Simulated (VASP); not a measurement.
# MgBr2: NMR shieldings, part 3 of 3

What are the shielding tensors of MgBr2? The cell is of the CdI2 type, one of the forms listed for this formula, which need not be the common one. The start is a cell from a database of measured crystal structures.

VASP 6.6.1, plane waves and PAW; the level of theory is named at each step.

So far. Step 2 (Ground state): The cell has a gap of 3.95 eV on this mesh and a pressure of -2.6 GPa, which holds the misfit of the given cell and coordinates with this functional, and any error of cutoff, mesh and data sets. Spin-orbit coupling is left out, which can shift or reorder these edges. Forces of up to 0.48 eV/Å remain in these settings, with PBE data sets under LDA.

The database entry behind the starting cell has ideal inner coordinates that were not refined, so it need not match the best structure at ambient conditions.

## Step 3: Shielding tensors (continued)

Level of this step: chemical shifts by linear response (GIPAW), LDA; plane waves and PAW (Br, Mg) (VASP).

OUTCAR, selected parts (step 3):

```text
The static configuration has the point symmetry D_3d.

 Found     17 irreducible k-points:

   dimension x,y,z NGX =    24 NGY =   24 NGZ =   36
   dimension x,y,z NGXF=    48 NGYF=   48 NGZF=   72

   ENCUT  =  310.0 eV  22.78 Ry    4.77 a.u.   5.47  5.47  8.99*2*pi/ulx,y,z

   NELECT =      16.0000    total number of electrons

  Total       -1.2310951     -1.2310951     -1.7199871      0.0000000     -0.0000000     -0.0000000
  in kB      -25.0638199    -25.0638199    -35.0171543      0.0000000     -0.0000000     -0.0000000
  external PRESSURE =     -28.3815981 kB  Pullay stress =       0.0000000 kB

  energy-cutoff  :      310.00
  volume of cell :       78.70
      direct lattice vectors                 reciprocal lattice vectors
     3.810000000  0.000000000  0.000000000     0.262467192  0.151535504  0.000000000
    -1.905000000  3.299556788  0.000000000     0.000000000  0.303071007  0.000000000
     0.000000000  0.000000000  6.260000000     0.000000000  0.000000000  0.159744409

 POSITION                                       TOTAL-FORCE (eV/Angst)
 -----------------------------------------------------------------------------------
      1.90500      1.09985      4.69500        -0.000000      0.000000      0.511148
     -0.00000      2.19970      1.56500         0.000000     -0.000000     -0.511148
      0.00000      0.00000      0.00000        -0.000000      0.000000      0.000000
 -----------------------------------------------------------------------------------
    total drift:                               -0.000000      0.000000     -0.000000

 Electric field gradients after diagonalization (V/A^2)
 (convention: |V_zz| > |V_xx| > |V_yy|)
----------------------------------------------------------------------
 ion       V_xx      V_yy      V_zz     asymmetry (V_yy - V_xx)/ V_zz
----------------------------------------------------------------------
   1       4.239     4.237    -8.476       0.000
   2       4.239     4.237    -8.476       0.000
   3      -0.136    -0.135     0.271       0.000
----------------------------------------------------------------------

  ORBITAL MAGNETIC SUSCEPTIBILITY, excluding core contribution
 -------------------------------------------------------------
  Approximate magnetic susceptibility, pGv (10^-6 cm^3/mole)
     1        -52.087607          0.000000          0.000000
     2          0.000000        -51.857515          0.262275
     3          0.000000          0.135789        -59.534673
 -------------------------------------------------------------
  Approximate magnetic susceptibility, vGv (10^-6 cm^3/mole)
     1        -48.859466          0.000000          0.000000
     2          0.000000        -48.357422          0.126107
     3          0.000000          0.168756        -55.038091

  CSA tensor (J. Mason, Solid State Nucl. Magn. Reson. 2, 285 (1993))
  for chemical shielding  (including the isotropic core contribution)

  BDIR labels direction of applied magnetic field (i.e. B0)
  For BDIR==1, B0 along x-axis, etc.
  Induced field listed along cartesian directions for each BDIR
 ------------------------------------------------------------------------------------------
                 EXCLUDING G=0 CONTRIBUTION              INCLUDING G=0 CONTRIBUTION
 ------------------------------------------------------------------------------------------
  ion  BDIR            X           Y           Z                X           Y           Z
          (   iso_shield        span        skew ) (   iso_shield        span        skew )
 ------------------------------------------------------------------------------------------
    1     1    2126.3853      0.0000     -0.0000        2138.3947      0.0000     -0.0000
          2       0.0000   2126.4030     -0.0014           0.0000   2138.3716     -0.0477
          3       0.0000     -0.0132   2117.7226           0.0000     -0.0372   2131.0483
          (    2123.5036      8.6804     -0.9959 ) (    2135.9382      7.3466     -0.9938 )

    2     1    2126.3853      0.0000     -0.0000        2138.3947      0.0000     -0.0000
          2       0.0000   2126.4030     -0.0014           0.0000   2138.3716     -0.0477
          3       0.0000     -0.0132   2117.7226           0.0000     -0.0372   2131.0483
          (    2123.5036      8.6804     -0.9959 ) (    2135.9382      7.3466     -0.9938 )

    3     1     544.6366      0.0000      0.0000         556.6459      0.0000      0.0000
          2       0.0000    544.6351      0.0011           0.0000    556.6037     -0.0452
          3       0.0000     -0.0026    542.2057           0.0000     -0.0266    555.5315
          (     543.8258      2.4309     -0.9987 ) (     556.2604      1.1156     -0.9265 )
 ------------------------------------------------------------------------------------------

[... 5 parts as in an earlier step ...]

[... 1 further part left out ...]
```

The atoms bear forces, and field gradients depend strongly on their positions.

This step gave:

| Item | Value |
| --- | --- |
| free energy (TOTEN) | -10.63 eV |
| Fermi energy | 0.4083 eV |
| pressure | -2.838 GPa |
| gap on the k-mesh | 3.94 eV |
| least direct gap on the k-mesh | 3.94 eV |

Valence and core; the G = 0 term is that of a spherical sample. NMR shielding, by row:

```csv
atom,isotropic shielding (ppm),span (ppm),skew,isotropic shielding without the G = 0 term (ppm)
Br1,2136,7.347,-0.9938,2124
Br2,2136,7.347,-0.9938,2124
Mg3,556.3,1.116,-0.9265,543.8
```

Ordered as |Vzz| ≥ |Vxx| ≥ |Vyy|, the program's way. Electric field gradients, by row:

```csv
atom,Vxx (V/Å²),Vyy (V/Å²),Vzz (V/Å²),asymmetry
Br1,4.239,4.237,-8.476,0
Br2,4.239,4.237,-8.476,0
Mg3,-0.136,-0.135,0.271,0
```

## Step 4: Results

| Property | Result |
| --- | --- |
| Br, isotropic shielding | 2135.9 ppm |
| Mg, isotropic shielding | 556.3 ppm |

At LDA the isotropic shieldings are Br 2135.9 ppm; Mg 556.3 ppm. The widest tensor is that of Br1, with a span (largest less smallest principal value) of 7.35 ppm. The largest field gradient is Vzz = -8.48 V/Å² at Br1. Shifts were not obtained, since a shift is the shielding of a reference compound, computed alike, less these values. The G = 0 term is the part set by the sample's shape, taken here for a sphere. Spin-orbit effects on the shifts of and near heavy atoms are left out. No finer mesh was run, so convergence in it isn't shown. VASP's guide advises NLSPLINE for shieldings, which this input doesn't set; the effect wasn't tested. The cell is of the CdI2 type, one of the forms listed for this formula, which need not be the common one. The atoms weren't relaxed and carry forces of up to 0.51 eV/Å at LDA in the first shielding run, so the numbers belong to the given coordinates, and a relaxation would change them.

Wall times of the underlying runs (VASP, LDA, MgBr2, 3 atoms, k-mesh 6×6×3), all on 2 MPI ranks of Intel Xeon 6975P-C (Granite Rapids), shared host:

| run | cutoff | wall time |
| --- | --- | --- |
| SCF | 400 eV | 6.6 s |
| NMR shieldings and field gradients | 310 eV | 99 s |

[Lines on the potential files, build, host, timing and source positions are cut from VASP's logs without a mark.]

[Logs are printed without paths, hosts, clocks, repeated set-up lines and the standing remarks that a program may print on its own settings, such as how far it seeks lower states.]

[Hosts, paths, dates, database ids (printed as entryN), source tags and the programs' standing remarks are cut or masked in the printed files.]
